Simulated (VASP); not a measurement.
# Y2C (R-3m) in VASP: notebook

Runs on Y2C. Level: PBEsol. Tasks: single point.

Program: VASP 6.6.1. These are calculated values, not measurements. Logs are shortened: lines on timing, memory, paths and dates and some standing lists are left out, and cuts for length are marked.

**1. The cell of the first run**

It takes space group R-3m (No. 166, trigonal). The conventional cell has a = 3.697 Å, b = 3.697 Å, c = 17.964 Å, α = 90.00°, β = 90.00°, γ = 120.00°. Y (site symmetry 3m) has 3 C at 2.53 Å within 3.3 Å. Within 3.3 Å of C (site symmetry -3m) lie 6 Y at 2.53 Å.

**2. Single point, PBEsol (equal xx and yy strain of +2 %)**

Input file INCAR:

```
PREC = Accurate
ENCUT = 520
EDIFF = 1E-7
ISMEAR = -1
SIGMA = 0.05
LREAL = False
LASPH = True
NELM = 100
ALGO = Normal
ISIF = 2
LWAVE = False
LCHARG = True
GGA = PS
LELF = True
LVHAR = True
NBANDS = 20
```

Input file KPOINTS:

```
Automatic mesh
0
Gamma
  11 11 11
```

Input file POSCAR:

```
Y2C
1.0
    1.8486676216      1.0673287490      5.9880000000
   -1.8486676216      1.0673287490      5.9880000000
    0.0000000000     -2.1346574980      5.9880000000
Y C
2 1
Direct
    0.2579300000      0.2579300000      0.2579300000
    0.7420700000      0.7420700000      0.7420700000
    0.0000000000      0.0000000000      0.0000000000
```

Potentials or basis: VASP PAW PBE potentials, release 64 (Y_sv, C).

The run is started by

```sh
cat potpaw_PBE.64/Y_sv/POTCAR potpaw_PBE.64/C/POTCAR > POTCAR
mpirun -np 1 vasp_std > vasp.out
```

OUTCAR:

```text
PREC = Accurate
   ENCUT = 520
   EDIFF = 1E-7
   ISMEAR = -1
   LREAL = False
   LASPH = True
   NELM = 100
   ISIF = 2
   GGA = PS

 ion  position               nearest neighbor table
   1  0.258  0.258  0.258-   3 2.53   3 2.53   3 2.53   2 3.45   2 3.45   2 3.45   2 3.91   2 3.91
                             2 3.91
   2  0.742  0.742  0.742-   3 2.53   3 2.53   3 2.53   1 3.45   1 3.45   1 3.45   1 3.91   1 3.91
                             1 3.91
   3  0.000  0.000  0.000-   2 2.53   2 2.53   1 2.53   1 2.53   2 2.53   1 2.53

  LATTYP: Found a trigonal (rhomboedric) cell.
 ALAT       =     6.3571146469
 COS(alpha) =     0.8308673016

  Lattice vectors:

 A1 = (   1.8486676216,   1.0673287490,   5.9880000000)
 A2 = (  -1.8486676216,   1.0673287490,   5.9880000000)
 A3 = (   0.0000000000,  -2.1346574980,   5.9880000000)

Analysis of symmetry for initial positions (statically):
=====================================================================
 Subroutine PRICEL returns:
 Original cell was already a primitive cell.

 Routine SETGRP: Setting up the symmetry group for a
 trigonal (rhombohedral) supercell.

 Subroutine GETGRP returns: Found 12 space group operations
 (whereof 12 operations were pure point group operations)
 out of a pool of 12 trial point group operations.

The static configuration has the point symmetry D_3d.

Analysis of symmetry for dynamics (positions and initial velocities):
=====================================================================
 Subroutine PRICEL returns:
 Original cell was already a primitive cell.

 Routine SETGRP: Setting up the symmetry group for a
 trigonal (rhombohedral) supercell.

 Subroutine GETGRP returns: Found 12 space group operations
 (whereof 12 operations were pure point group operations)
 out of a pool of 12 trial point group operations.

The dynamic configuration has the point symmetry D_3d.

 Subroutine INISYM returns: Found 12 space group operations
 (whereof 12 operations are pure point group operations),
 and found     1 'primitive' translations

----------------------------------------------------------------------------------------

                                     Primitive cell

  volume of cell :      70.8908

  direct lattice vectors                    reciprocal lattice vectors
     1.848667622  1.067328749  5.988000000     0.270465060  0.156153075  0.055666889
    -1.848667622  1.067328749  5.988000000    -0.270465060  0.156153075  0.055666889
     0.000000000 -2.134657498  5.988000000     0.000000000 -0.312306151  0.055666889

  length of vectors
     6.357114647  6.357114647  6.357114647     0.317228521  0.317228521  0.317228521

  position of ions in fractional coordinates (direct lattice)
     0.257930000  0.257930000  0.257930000
     0.742070000  0.742070000  0.742070000
     0.000000000  0.000000000  0.000000000

  ion indices of the primitive-cell ions
   primitive index   ion index
                 1           1
                 2           2
                 3           3

----------------------------------------------------------------------------------------

 KPOINTS: Automatic mesh

Automatic generation of k-mesh.
 Grid dimensions read from file:
 generate k-points for:   11   11   11

 Generating k-lattice:

  Cartesian coordinates                     Fractional coordinates (reciprocal lattice)
     0.024587733  0.014195734  0.005060626     0.090909091  0.000000000 -0.000000000
    -0.024587733  0.014195734  0.005060626     0.000000000  0.090909091 -0.000000000
     0.000000000 -0.028391468  0.005060626    -0.000000000 -0.000000000  0.090909091

  Length of vectors
     0.028838956  0.028838956  0.028838956

  Shift w.r.t. Gamma in fractional coordinates (k-lattice)
     0.000000000  0.000000000  0.000000000

 Subroutine IBZKPT returns following result:
 ===========================================

 Found    146 irreducible k-points:

 Following reciprocal coordinates:
            Coordinates               Weight
  0.000000  0.000000  0.000000      1.000000
  0.090909  0.000000 -0.000000      6.000000
  0.181818  0.000000 -0.000000      6.000000
  0.272727  0.000000 -0.000000      6.000000
  0.363636  0.000000 -0.000000      6.000000
  0.454545 -0.000000  0.000000      6.000000
[... 16 lines left out ...]
 -0.272727  0.181818  0.000000     12.000000
 -0.181818  0.181818  0.000000      6.000000
 [... further k-points ...]
   k-points           NKPTS =    146   k-points in BZ     NKDIM =    146   number of bands    NBANDS=     20
   number of dos      NEDOS =    301   number of ions     NIONS =      3
   total plane-waves  NPLWV = 110592
   dimension x,y,z NGX =    48 NGY =   48 NGZ =   48
   dimension x,y,z NGXF=    96 NGYF=   96 NGZF=   96
   ions per type =               2   1
   NGX,Y,Z   is equivalent  to a cutoff of  12.55, 12.55, 12.55 a.u.
   NGXF,Y,Z  is equivalent  to a cutoff of  25.11, 25.11, 25.11 a.u.
 SYSTEM =  unknown system
   PREC   = accura    normal or accurate (medium, high low for compatibility)
   ISTART =      0    job   : 0-new  1-cont  2-samecut
   ICHARG =      2    charge: 1-file 2-atom 10-const
   ISPIN  =      1    spin polarized calculation?
   LNONCOLLINEAR =      F non collinear calculations
   LSORBIT =      F    spin-orbit coupling
   LASPH  =      T    aspherical Exc in radial PAW
   ENCUT  =  520.0 eV  38.22 Ry    6.18 a.u.  11.82 11.82 11.82*2*pi/ulx,y,z
   NELM   =    100;   NELMIN=  2; NELMDL= -5     # of ELM steps
   EDIFF  = 0.1E-06   stopping-criterion for ELM
   LREAL  =      F    real-space projection
   EDIFFG = 0.1E-05   stopping-criterion for IOM
   NSW    =      0    number of steps for IOM
   IBRION =     -1    ionic relax: 0-MD 1-quasi-New 2-CG
   NFREE  =      0    steps in history (QN), initial steepest desc. (CG)
   ISIF   =      2    stress and relaxation
   ISYM   =      2    0-nonsym 1-usesym 2-fastsym
   POTIM  = 0.5000    time-step for ionic-motion
   TEBEG  =    0.0;   TEEND  =   0.0 temperature during run
   PSTRESS=    0.0 pullay stress
   NELECT =      26.0000    total number of electrons
   NUPDOWN=      -1.0000    fix difference up-down
   EMIN   =  10.00;   EMAX   =-10.00  energy-range for DOS
   EFERMI =   0.00;   METHOD = LEGACY
   ISMEAR =    -1;   SIGMA  =   0.05  broadening in eV -4-tet -1-fermi 0-gaus
   EFERMI_NEDOS =   21; number of points for ismear=-14 and -15
   IALGO  =     38    algorithm
   IMIX   =      4    mixing-type and parameters
     AMIX     =   0.40;   BMIX     =  1.00
     AMIX_MAG =   1.60;   BMIX_MAG =  1.00
  volume/ion in A,a.u.               =      23.63       159.46
  Fermi-wavevector in a.u.,A,eV,Ry     =   1.171843  2.214461 18.683723  1.373215
  Thomas-Fermi vector in A             =   2.308280
   LORBIT       =      0    0 simple, 1 ext, 2 COOP (PROOUT), +10 PAW based schemes
   GGA     = PS    functional components
   LHFCALC =     F    Hartree Fock is set to
   AEXX    =    0.0000 exact exchange contribution
   IVDW    =     0    specifies the selected vdW correction
   LEPSILON=     F    determine dielectric tensor
   LRPA    =     F    only Hartree local field effects (RPA)
 non-spin polarized calculation
  energy-cutoff  :      520.00
  volume of cell :       70.89
 maximum number of plane-waves:      1926
   NGX = 23   NGY = 23   NGZ = 23

 number of electron      26.0000001 magnetization

 Free energy of the ion-electron system (eV)
  ---------------------------------------------------
  ext. energy  EPLUGINS =         0.00000000
  ---------------------------------------------------
  free energy    TOTEN  =       -24.15000197 eV

  energy without entropy =      -24.12274403  energy(sigma->0) =      -24.13637300

 E-fermi :   2.9696     XC(G=0):  -9.8323

 val. band max:        2.9601010054   @ k =  -0.1818   0.3636   0.1818
 cond. band min:       2.9754917441   @ k =  -0.3636   0.3636   0.0909
 fundamental gap:      0.0153907387
 Fermi energy:         2.9696478902

 k-point     1 :       0.0000    0.0000    0.0000
  band No.  band energies     occupation
      1     -39.0750      2.00000
      2     -39.0089      2.00000
      3     -19.4053      2.00000
      4     -18.9446      2.00000
      5     -18.9446      2.00000
      6     -18.8714      2.00000
[... 12 lines left out ...]
     19       7.0655      0.00000
     20       7.7325      0.00000

 k-point     2 :       0.0909    0.0000   -0.0000
  band No.  band energies     occupation
      1     -39.0712      2.00000
      2     -39.0077      2.00000
      3     -19.3922      2.00000
      4     -18.9774      2.00000
      5     -18.9529      2.00000
      6     -18.9007      2.00000
[... 12 lines left out ...]
     19       7.3289      0.00000
     20       7.8342      0.00000

 k-point     3 :       0.1818    0.0000   -0.0000
  band No.  band energies     occupation
      1     -39.0608      2.00000
      2     -39.0046      2.00000
      3     -19.3573      2.00000
      4     -19.0609      2.00000
      5     -18.9752      2.00000
      6     -18.9748      2.00000
[... 12 lines left out ...]
     19       7.1199      0.00000
     20       7.9146      0.00000

 k-point     4 :       0.2727    0.0000   -0.0000
  band No.  band energies     occupation
      1     -39.0462      2.00000
      2     -39.0015      2.00000
      3     -19.3172      2.00000
      4     -19.1639      2.00000
      5     -19.0584      2.00000
      6     -19.0028      2.00000
[... 12 lines left out ...]
     19       7.2788      0.00000
     20       7.8190      0.00000

 k-point     5 :       0.3636    0.0000   -0.0000
  band No.  band energies     occupation
      1     -39.0310      2.00000
      2     -39.0005      2.00000
      3     -19.3166      2.00000
      4     -19.2413      2.00000
      5     -19.0957      2.00000
      6     -19.0280      2.00000
[... 12 lines left out ...]
     19       7.7308      0.00000
     20       7.8940      0.00000

 k-point     6 :       0.4545   -0.0000    0.0000
  band No.  band energies     occupation
      1     -39.0195      2.00000
      2     -39.0023      2.00000
      3     -19.3524      2.00000
      4     -19.2757      2.00000
      5     -19.0705      2.00000
      6     -19.0427      2.00000
[... 12 lines left out ...]
     19       7.8115      0.00000
     20       8.0687      0.00000

 k-point     7 :       0.0909    0.0909   -0.0000
  band No.  band energies     occupation
      1     -39.0710      2.00000
      2     -39.0079      2.00000
      3     -19.3901      2.00000
      4     -18.9754      2.00000
      5     -18.9554      2.00000
      6     -18.9040      2.00000
[... 12 lines left out ...]
     19       7.2070      0.00000
     20       7.8916      0.00000
[... 277 lines left out ...]
 k-point    20 :       0.4545    0.1818   -0.0000
  band No.  band energies     occupation
      1     -39.0246      2.00000
      2     -39.0009      2.00000
      3     -19.3148      2.00000
      4     -19.2297      2.00000
      5     -19.1480      2.00000
      6     -19.0224      2.00000
[... 12 lines left out ...]
     19       7.9235      0.00000
     20       8.3540      0.00000

 k-point    21 :      -0.4545    0.1818    0.0000
  band No.  band energies     occupation
      1     -39.0145      2.00000
      2     -39.0028      2.00000
      3     -19.3254      2.00000
      4     -19.2586      2.00000
      5     -19.1471      2.00000
      6     -19.0673      2.00000
[... 12 lines left out ...]
     19       7.8021      0.00000
     20       8.1806      0.00000

 k-point    22 :      -0.3636    0.1818    0.0000
  band No.  band energies     occupation
      1     -39.0159      2.00000
      2     -39.0014      2.00000
      3     -19.3198      2.00000
      4     -19.2588      2.00000
      5     -19.1509      2.00000
      6     -19.0699      2.00000
[... 12 lines left out ...]
     19       7.9333      0.00000
     20       8.4273      0.00000

 k-point    23 :      -0.2727    0.1818    0.0000
  band No.  band energies     occupation
      1     -39.0265      2.00000
      2     -38.9989      2.00000
      3     -19.3046      2.00000
      4     -19.2257      2.00000
      5     -19.1587      2.00000
      6     -19.0332      2.00000
[... 12 lines left out ...]
     19       8.0112      0.00000
     20       8.7246      0.00000

 k-point    24 :      -0.1818    0.1818    0.0000
  band No.  band energies     occupation
      1     -39.0397      2.00000
      2     -38.9995      2.00000
      3     -19.3089      2.00000
      4     -19.1670      2.00000
      5     -19.1337      2.00000
      6     -19.0002      2.00000
[... 12 lines left out ...]
     19       7.6095      0.00000
     20       8.4694      0.00000

 [... further k-points ...]

------------------------ aborting loop because EDIFF is reached ----------------------------------------

  FORCE on cell =-STRESS in cart. coord.  units (eV):
  Direction    XX          YY          ZZ          XY          YZ          ZX
  --------------------------------------------------------------------------------------
  -------------------------------------------------------------------------------------
  Total       -3.1326114     -3.1326114     -1.2743448      0.0000000      0.0000000      0.0000000
  in kB      -70.7989834    -70.7989834    -28.8009911      0.0000000      0.0000000      0.0000000
  external PRESSURE =     -56.7996526 kB  Pullay stress =       0.0000000 kB

 VOLUME and BASIS-vectors are now :
 -----------------------------------------------------------------------------
  energy-cutoff  :      520.00
  volume of cell :       70.89
      direct lattice vectors                 reciprocal lattice vectors
     1.848667622  1.067328749  5.988000000     0.270465060  0.156153075  0.055666889
    -1.848667622  1.067328749  5.988000000    -0.270465060  0.156153075  0.055666889
     0.000000000 -2.134657498  5.988000000     0.000000000 -0.312306151  0.055666889

 POSITION                                       TOTAL-FORCE (eV/Angst)
 -----------------------------------------------------------------------------------
      0.00000      0.00000      4.63345         0.000000      0.000000      0.667966
      0.00000      0.00000     13.33055         0.000000      0.000000     -0.667966
      0.00000      0.00000      0.00000         0.000000     -0.000000      0.000000
 -----------------------------------------------------------------------------------
    total drift:                                0.000000      0.000000     -0.000000

  FREE ENERGIE OF THE ION-ELECTRON SYSTEM (eV)
  ---------------------------------------------------
  free  energy   TOTEN  =       -24.1500019730 eV

  energy  without entropy=      -24.1227440285  energy(sigma->0) =      -24.13637300
```

It took 16 min on 1 thread of Intel Xeon 8259CL, shared host; peak memory 0.48 GiB.

Results:

```yaml
Free_energy: -24.1500 eV
Pressure: -5.7 GPa
Largest_force: 0.668 eV/Å
Band_gap_on_the_k_mesh: zero (bands 13 and 14 overlap by 0.24 eV)
```

Forces in eV/Å, atoms in the order of the input:
```
Y    0.000  0.000  0.668
Y    0.000  0.000 -0.668
C    0.000  0.000  0.000
```

Stress tensor (GPa, compression positive):
```
-7.08  0.00  0.00
 0.00 -7.08  0.00
 0.00  0.00 -2.88
```

Caveat: the cell differs from its parent crystal (equal xx and yy strain of +2 %); the cell stands under tension; the PAW data sets were made with another functional, which shifts forces and pressure a little.

**3. Single point, PBEsol (zz strain of +2 %)**

Input file INCAR:

```
  PREC = Accurate
  ENCUT = 520
  EDIFF = 1E-6
  ISMEAR = -1
  SIGMA = 0.05
  LREAL = F
  LASPH = T
  NELM = 80
  ALGO = Normal
  ISIF = 2
  LWAVE = F
  LCHARG = F
  GGA = PS
  NBANDS = 20
```

Input file KPOINTS:

```
regular mesh
0
Gamma
  11 11 11
```

Input file POSCAR:

```
Y2C
1.0
    1.8124192369      1.0464007343      6.1077600000
   -1.8124192369      1.0464007343      6.1077600000
    0.0000000000     -2.0928014686      6.1077600000
Y C
2 1
Direct
    0.2579300000      0.2579300000      0.2579300000
    0.7420700000      0.7420700000      0.7420700000
    0.0000000000      0.0000000000      0.0000000000
```

Potentials or basis: VASP PAW PBE potentials, release 64 (Y_sv, C).

The run is started by

```sh
cat potpaw_PBE.64/Y_sv/POTCAR potpaw_PBE.64/C/POTCAR > POTCAR
mpirun -np 1 vasp_std > vasp.out
```

Run time: 4.1 min. Hardware: 1 thread of Intel Xeon 6975P-C (Granite Rapids), shared host; peak memory 0.47 GiB.

It converged, with:

```
Free energy            : -24.2152 eV
Pressure               : -4.5 GPa
Largest force          : 0.835 eV/Å
Band gap on the k mesh : zero (bands 13 and 14 overlap by 0.30 eV)
```

Forces in eV/Å, atoms in the order of the input:
```
Y    0.000  0.000  0.835
Y    0.000  0.000 -0.835
C    0.000  0.000  0.000
```

Stress tensor (GPa, compression positive):
```
-4.25  0.00  0.00
 0.00 -4.25  0.00
 0.00  0.00 -4.92
```

Levels at points of the mesh, in eV from the Fermi level:
| k point | band 10 | band 11 | band 12 | band 13 | band 14 | band 15 | band 16 | band 17 |
| --- | --- | --- | --- | --- | --- | --- | --- | --- |
| (0.00, 0.00, 0.00) | -3.29 | -1.95 | -1.12 | -1.12 | 2.09 | 2.17 | 2.17 | 3.89 |

Caveat: the cell differs from its parent crystal (zz strain of +2 %); the cell stands under tension; the PAW data sets were made with another functional, which shifts forces and pressure a little.

[end of part 1 of 2]
